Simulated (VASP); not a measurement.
# CrRu (P-6m2) in VASP: relaxation of cell and atoms with PBEsol

Aim: the relaxation of cell and atoms of CrRu with PBEsol.

Program: VASP 6.6.1. These are calculated values, not measurements. Logs are shortened: lines on timing, memory, paths and dates and some standing lists are left out, and cuts for length are marked.

## 1. The cell of the first run

The structure is hexagonal, space group P-6m2 (No. 187). The conventional cell has a = 2.664 Å, b = 2.664 Å, c = 4.218 Å, α = 90.00°, β = 90.00°, γ = 120.00°. Cr (site symmetry -6m2) has 6 Ru at 2.61 Å and 6 Cr at 2.66 Å within 3.4 Å. Ru (site symmetry -6m2) has 6 Cr at 2.61 Å and 6 Ru at 2.66 Å within 3.4 Å.

## 2. Relaxation of cell and atoms, PBEsol, collinear spin, ferromagnetic start

Contents of INCAR:

```
SYSTEM = CrRu
PREC     = Accurate       ! precision mode
ENCUT    = 600            ! plane-wave cutoff, eV
EDIFF    = 1E-6           ! SCF threshold, eV
ISMEAR   = -1             ! smearing method
SIGMA    = 0.05           ! smearing width, eV
LREAL    = .FALSE.        ! projectors in reciprocal space
LASPH    = .TRUE.         ! aspherical terms in the spheres
NELM     = 150            ! most SCF steps
ALGO     = Normal         ! electronic algorithm
ISIF     = 3              ! what is computed and relaxed
LWAVE    = .FALSE.        ! write WAVECAR
LCHARG   = .FALSE.        ! write CHGCAR
ISPIN    = 2              ! spin polarisation
MAGMOM   = 3 0            ! initial moments
LORBIT   = 11             ! projections on sites
LMAXMIX  = 4              ! l up to which the mixer works
GGA      = PS             ! functional
IBRION   = 2              ! ionic algorithm
NSW      = 80             ! ionic steps
EDIFFG   = -0.01          ! ionic threshold
```

Contents of KPOINTS:

```
Automatic mesh
0
G
  11 11 6
  0 0 0
```

Contents of POSCAR:

```
CrRu
1.0
    2.6637480000      0.0000000000      0.0000000000
   -1.3318740000      2.3068730000      0.0000000000
    0.0000000000      0.0000000000      4.2180140000
Cr Ru
1 1
Direct
    0.6666666667      0.3333333333      0.0000000000
    0.3333333333      0.6666666667      0.5000000000
```

Potentials or basis: VASP PAW PBE potentials, release 64 (Cr_pv, Ru_pv).

Started as:

```
> cat potpaw_PBE.64/Cr_pv/POTCAR potpaw_PBE.64/Ru_pv/POTCAR > POTCAR
> mpirun -np 1 vasp_std > vasp.out
```

OUTCAR:

```text
SYSTEM = CrRu
   PREC = Accurate
   ENCUT = 600
   EDIFF = 1E-6
   ISMEAR = -1
   LREAL = .FALSE.
   LASPH = .TRUE.
   NELM = 150
   ISIF = 3
   ISPIN = 2
   LORBIT = 11
   GGA = PS
   IBRION = 2
   NSW = 80
   EDIFFG = -0.01

 ion  position               nearest neighbor table
   1  0.667  0.333  0.000-   2 2.61   2 2.61   2 2.61   2 2.61   2 2.61   2 2.61
   2  0.333  0.667  0.500-   1 2.61   1 2.61   1 2.61   1 2.61   1 2.61   1 2.61

  LATTYP: Found a hexagonal cell.
 ALAT       =     2.6637480000
 C/A-ratio  =     1.5834883780

  Lattice vectors:

 A1 = (   2.6637480000,   0.0000000000,   0.0000000000)
 A2 = (  -1.3318740000,   2.3068730000,   0.0000000000)
 A3 = (   0.0000000000,   0.0000000000,   4.2180140000)

Analysis of symmetry for initial positions (statically):
=====================================================================
 Subroutine PRICEL returns:
 Original cell was already a primitive cell.

 Routine SETGRP: Setting up the symmetry group for a
 hexagonal supercell.

 Subroutine GETGRP returns: Found 12 space group operations
 (whereof 12 operations were pure point group operations)
 out of a pool of 24 trial point group operations.

The static configuration has the point symmetry D_3h.

Analysis of symmetry for dynamics (positions and initial velocities):
=====================================================================
 Subroutine PRICEL returns:
 Original cell was already a primitive cell.

 Routine SETGRP: Setting up the symmetry group for a
 hexagonal supercell.

 Subroutine GETGRP returns: Found 12 space group operations
 (whereof 12 operations were pure point group operations)
 out of a pool of 24 trial point group operations.

The dynamic configuration has the point symmetry D_3h.

Analysis of structural, dynamic, and magnetic symmetry:
=====================================================================
 Subroutine PRICEL returns:
 Original cell was already a primitive cell.

 Routine SETGRP: Setting up the symmetry group for a
 hexagonal supercell.

 Subroutine GETGRP returns: Found 12 space group operations
 (whereof 12 operations were pure point group operations)
 out of a pool of 24 trial point group operations.

The overall configuration has the point symmetry D_3h.

 Subroutine INISYM returns: Found 12 space group operations
 (whereof 12 operations are pure point group operations),
 and found     1 'primitive' translations

----------------------------------------------------------------------------------------

                                     Primitive cell

  volume of cell :      25.9194

  direct lattice vectors                    reciprocal lattice vectors
     2.663748000  0.000000000  0.000000000     0.375410887  0.216743618  0.000000000
    -1.331874000  2.306873000  0.000000000     0.000000000  0.433487236  0.000000000
     0.000000000  0.000000000  4.218014000     0.000000000  0.000000000  0.237078398

  length of vectors
     2.663748000  2.663747621  4.218014000     0.433487174  0.433487236  0.237078398

  position of ions in fractional coordinates (direct lattice)
     0.666666667  0.333333333  0.000000000
     0.333333333  0.666666667  0.500000000

  ion indices of the primitive-cell ions
   primitive index   ion index
                 1           1
                 2           2

----------------------------------------------------------------------------------------

 KPOINTS: Automatic mesh

Automatic generation of k-mesh.
 Grid dimensions read from file:
 generate k-points for:   11   11    6

 Generating k-lattice:

  Cartesian coordinates                     Fractional coordinates (reciprocal lattice)
     0.034128262  0.019703965  0.000000000     0.090909091  0.000000000  0.000000000
     0.000000000  0.039407931  0.000000000     0.000000000  0.090909091  0.000000000
     0.000000000  0.000000000  0.039513066     0.000000000  0.000000000  0.166666667

  Length of vectors
     0.039407925  0.039407931  0.039513066

  Shift w.r.t. Gamma in fractional coordinates (k-lattice)
     0.000000000  0.000000000  0.000000000

 Subroutine IBZKPT returns following result:
 ===========================================

 Found     64 irreducible k-points:

 Following reciprocal coordinates:
            Coordinates               Weight
  0.000000  0.000000  0.000000      1.000000
  0.090909 -0.000000  0.000000      6.000000
  0.181818 -0.000000  0.000000      6.000000
  0.272727 -0.000000  0.000000      6.000000
  0.363636 -0.000000  0.000000      6.000000
  0.454545  0.000000  0.000000      6.000000
[... 16 lines left out ...]
  0.090909  0.090909  0.166667     12.000000
  0.181818  0.090909  0.166667     24.000000
 [... further k-points ...]
   k-points           NKPTS =     64   k-points in BZ     NKDIM =     64   number of bands    NBANDS=     19
   number of dos      NEDOS =    301   number of ions     NIONS =      2
   total plane-waves  NPLWV =  20736
   dimension x,y,z NGX =    24 NGY =   24 NGZ =   36
   dimension x,y,z NGXF=    48 NGYF=   48 NGZF=   72
   ions per type =               1   1
   NGX,Y,Z   is equivalent  to a cutoff of  14.98, 14.98, 14.19 a.u.
   NGXF,Y,Z  is equivalent  to a cutoff of  29.96, 29.96, 28.38 a.u.
 SYSTEM =  CrRu
   PREC   = accura    normal or accurate (medium, high low for compatibility)
   ISTART =      0    job   : 0-new  1-cont  2-samecut
   ICHARG =      2    charge: 1-file 2-atom 10-const
   ISPIN  =      2    spin polarized calculation?
   LNONCOLLINEAR =      F non collinear calculations
   LSORBIT =      F    spin-orbit coupling
   LASPH  =      T    aspherical Exc in radial PAW
   ENCUT  =  600.0 eV  44.10 Ry    6.64 a.u.   5.32  5.32  8.42*2*pi/ulx,y,z
   NELM   =    150;   NELMIN=  2; NELMDL= -5     # of ELM steps
   EDIFF  = 0.1E-05   stopping-criterion for ELM
   LREAL  =      F    real-space projection
   EDIFFG = -.1E-01   stopping-criterion for IOM
   NSW    =     80    number of steps for IOM
   IBRION =      2    ionic relax: 0-MD 1-quasi-New 2-CG
   NFREE  =      1    steps in history (QN), initial steepest desc. (CG)
   ISIF   =      3    stress and relaxation
   ISYM   =      2    0-nonsym 1-usesym 2-fastsym
   POTIM  = 0.5000    time-step for ionic-motion
   TEBEG  =    0.0;   TEEND  =   0.0 temperature during run
   PSTRESS=    0.0 pullay stress
   NELECT =      26.0000    total number of electrons
   NUPDOWN=      -1.0000    fix difference up-down
   EMIN   =  10.00;   EMAX   =-10.00  energy-range for DOS
   EFERMI =   0.00;   METHOD = LEGACY
   ISMEAR =    -1;   SIGMA  =   0.05  broadening in eV -4-tet -1-fermi 0-gaus
   EFERMI_NEDOS =   21; number of points for ismear=-14 and -15
   IALGO  =     38    algorithm
   IMIX   =      4    mixing-type and parameters
     AMIX     =   0.40;   BMIX     =  1.00
     AMIX_MAG =   1.60;   BMIX_MAG =  1.00
  volume/ion in A,a.u.               =      12.96        87.46
  Fermi-wavevector in a.u.,A,eV,Ry     =   1.638794  3.096871 36.540424  2.685645
  Thomas-Fermi vector in A             =   2.729707
   LORBIT       =     11    0 simple, 1 ext, 2 COOP (PROOUT), +10 PAW based schemes
   GGA     = PS    functional components
   LHFCALC =     F    Hartree Fock is set to
   AEXX    =    0.0000 exact exchange contribution
   IVDW    =     0    specifies the selected vdW correction
   LEPSILON=     F    determine dielectric tensor
   LRPA    =     F    only Hartree local field effects (RPA)
 conjugate gradient relaxation of ions
 spin polarized calculation
  energy-cutoff  :      600.00
  volume of cell :       25.92
 maximum number of plane-waves:       882
 NGX is ok and might be reduce to    24
   NGX = 11   NGY = 11   NGZ = 17

--------------------------------------- Ionic step        1  -------------------------------------------

 number of electron      25.9999996 magnetization       0.0009033

 Free energy of the ion-electron system (eV)
  ---------------------------------------------------
  ext. energy  EPLUGINS =         0.00000000
  ---------------------------------------------------
  free energy    TOTEN  =       -20.11242843 eV

  energy without entropy =      -20.08998665  energy(sigma->0) =      -20.10120754

------------------------ aborting loop because EDIFF is reached ----------------------------------------

  FORCE on cell =-STRESS in cart. coord.  units (eV):
  Direction    XX          YY          ZZ          XY          YZ          ZX
  --------------------------------------------------------------------------------------
  -------------------------------------------------------------------------------------
  Total       -1.6886885     -1.6886878     -2.0989285      0.0000000      0.0000000     -0.0000000
  in kB     -104.3843224   -104.3842828   -129.7428392      0.0000000      0.0000000     -0.0000000
  external PRESSURE =    -112.8371481 kB  Pullay stress =       0.0000000 kB
[... 93 lines left out ...]
  FREE ENERGIE OF THE ION-ELECTRON SYSTEM (eV)
  ---------------------------------------------------
  free  energy   TOTEN  =       -20.1512010378 eV

  energy  without entropy=      -20.1294287248  energy(sigma->0) =      -20.14031488

[... ionic steps 4 to 7 ...]

--------------------------------------- Ionic step        8  -------------------------------------------

 number of electron      26.0000008 magnetization      -0.0000003

 number of electron      26.0000008 magnetization       0.0000005

------------------------ aborting loop because EDIFF is reached ----------------------------------------

  FORCE on cell =-STRESS in cart. coord.  units (eV):
  Direction    XX          YY          ZZ          XY          YZ          ZX
  --------------------------------------------------------------------------------------
  -------------------------------------------------------------------------------------
  Total        0.0282397      0.0282397      0.0284926      0.0000000      0.0000000      0.0000000
  in kB        1.8194318      1.8194311      1.8357248      0.0000000      0.0000000      0.0000000
  external PRESSURE =       1.8248626 kB  Pullay stress =       0.0000000 kB
[... 61 lines left out ...]
--------------------------------------- Ionic step       10  -------------------------------------------

 number of electron      26.0000008 magnetization      -0.0000002

 number of electron      26.0000008 magnetization       0.0000001

 Free energy of the ion-electron system (eV)
  ---------------------------------------------------
  ext. energy  EPLUGINS =         0.00000000
  ---------------------------------------------------
  free energy    TOTEN  =       -20.15159131 eV

  energy without entropy =      -20.12938063  energy(sigma->0) =      -20.14048597

 E-fermi :  11.7437     XC(G=0): -14.1135

 val. band max:       11.7382027117   @ k =   0.1818   0.1818   0.5000
 cond. band min:      11.7474031647   @ k =   0.3636  -0.0000   0.1667
 fundamental gap:      0.0092004530
 Fermi energy:        11.7437271830

 spin component 1

 k-point     1 :       0.0000    0.0000    0.0000
  band No.  band energies     occupation
      1     -31.4757      1.00000
      2     -30.6320      1.00000
      3     -30.6320      1.00000
      4     -30.3634      1.00000
      5     -30.3634      1.00000
      6     -30.3532      1.00000
[... 11 lines left out ...]
     18      13.7756      0.00000
     19      19.2435      0.00000
[... 489 lines left out ...]
      3     -30.8273      1.00000
      4     -30.6947      1.00000
      5     -30.4820      1.00000
      6     -30.4432      1.00000
[... 11 lines left out ...]
     18      17.6003      0.00000
     19      19.2436      0.00000

 [... further k-points ...]

 spin component 2

 k-point     1 :       0.0000    0.0000    0.0000
  band No.  band energies     occupation
      1     -31.4757      1.00000
      2     -30.6320      1.00000
      3     -30.6320      1.00000
      4     -30.3634      1.00000
      5     -30.3634      1.00000
      6     -30.3532      1.00000
[... 11 lines left out ...]
     18      13.7756      0.00000
     19      19.2435      0.00000
[... 489 lines left out ...]
      3     -30.8273      1.00000
      4     -30.6947      1.00000
      5     -30.4820      1.00000
      6     -30.4432      1.00000
[... 11 lines left out ...]
     18      17.6003      0.00000
     19      19.2436      0.00000

 [... further k-points ...]

------------------------ aborting loop because EDIFF is reached ----------------------------------------

  FORCE on cell =-STRESS in cart. coord.  units (eV):
  Direction    XX          YY          ZZ          XY          YZ          ZX
  --------------------------------------------------------------------------------------
  -------------------------------------------------------------------------------------
  Total       -0.0000467     -0.0000467     -0.0047744      0.0000000      0.0000000      0.0000000
  in kB       -0.0030075     -0.0030075     -0.3074495      0.0000000      0.0000000      0.0000000
  external PRESSURE =      -0.1044882 kB  Pullay stress =       0.0000000 kB
[... 17 lines left out ...]
  FREE ENERGIE OF THE ION-ELECTRON SYSTEM (eV)
  ---------------------------------------------------
  free  energy   TOTEN  =       -20.1515913078 eV

  energy  without entropy=      -20.1293806301  energy(sigma->0) =      -20.14048597

 reached required accuracy - stopping structural energy minimisation

 total charge

# of ion       s       p       d       tot
------------------------------------------
    1        0.411   6.361   4.204  10.975
    2        0.443   6.337   6.045  12.825
--------------------------------------------------
tot          0.854  12.698  10.249  23.801

 magnetization (x)

# of ion       s       p       d       tot
------------------------------------------
    1       -0.000  -0.000  -0.000  -0.000
    2        0.000   0.000   0.000   0.000
--------------------------------------------------
tot         -0.000  -0.000  -0.000  -0.000
```

Wall time 5.5 min (1 thread of Intel Xeon Platinum 8259CL at 2.50GHz (Skylake/Cascade Lake), shared host); peak memory 0.23 GiB.

Results:

* Free energy: -20.1516 eV
* Relaxed volume: 12.44 Å³/atom
* Relaxed cell: a = 2.634 Å, b = 2.634 Å, c = 4.141 Å, α = 90.00°, β = 90.00°, γ = 120.00°
* Space group after relaxing (to 0.1 Å): P-6m2 (No. 187)
* Energy gained by relaxing: 19.6 meV/atom
* Ionic steps: 10
* Pressure after relaxing: 0.0 GPa
* Band gap on the k mesh: zero (filled and empty bands overlap)
* Net moment: 0.00 μB per cell
* Valence electrons inside the program's atomic spheres: Cr 10.97; Ru 12.82

The path:
| step | energy change (eV) | largest force (eV/Å) | pressure (GPa) | volume (Å³) |
| --- | --- | --- | --- | --- |
| 1 | 0.0000 | 0.0000 | -11.28 | 25.92 |
| 2 | 0.1882 | 0.0000 | 35.45 | 22.64 |
| 3 | -0.0388 | 0.0000 | -0.31 | 24.91 |
| 4 | -0.0388 | 0.0000 | -0.04 | 24.88 |
| 5 | -0.0388 | 0.0000 | 0.22 | 24.86 |
| 6 | -0.0391 | 0.0000 | 0.16 | 24.87 |
| 7 | -0.0392 | 0.0000 | 0.18 | 24.87 |
| 8 | -0.0392 | 0.0000 | 0.18 | 24.87 |
| 9 | -0.0391 | 0.0000 | -0.31 | 24.91 |
| 10 | -0.0392 | 0.0000 | -0.01 | 24.88 |

Final structure:
```xyz
2
Lattice="2.6341 0.0000 0.0000 -1.3170 2.2812 0.0000 0.0000 0.0000 4.1406" Properties=species:S:1:pos:R:3 pbc="T T T"
Cr    1.3170    0.7604    0.0000
Ru    0.0000    1.5208    2.0703
```

Levels at points of the mesh, in eV from the Fermi level:
Spin up:
```
           k point  band 9  band 10  band 11  band 12  band 13  band 14  band 15  band 16  band 17  band 18
(0.00, 0.00, 0.00)   -2.11    -2.11    -0.85    -0.31    -0.31    -0.10    -0.10     1.50     2.03     2.03
(0.00, 0.00, 0.50)   -2.48    -2.34    -2.34    -0.99    -0.99    -0.91     1.46     1.46     1.59     1.59
```
Spin down:
| k point | band 10 | band 11 | band 12 | band 13 | band 14 | band 15 | band 16 | band 17 |
| --- | --- | --- | --- | --- | --- | --- | --- | --- |
| (0.00, 0.00, 0.00) | -2.11 | -0.85 | -0.31 | -0.31 | -0.10 | -0.10 | 1.50 | 2.03 |
| (0.00, 0.00, 0.50) | -2.34 | -2.34 | -0.99 | -0.99 | -0.91 | 1.46 | 1.46 | 1.59 |

Caveat: the moments typed at the start vanished in this run; the PAW data sets were made with another functional, which shifts forces and pressure a little.
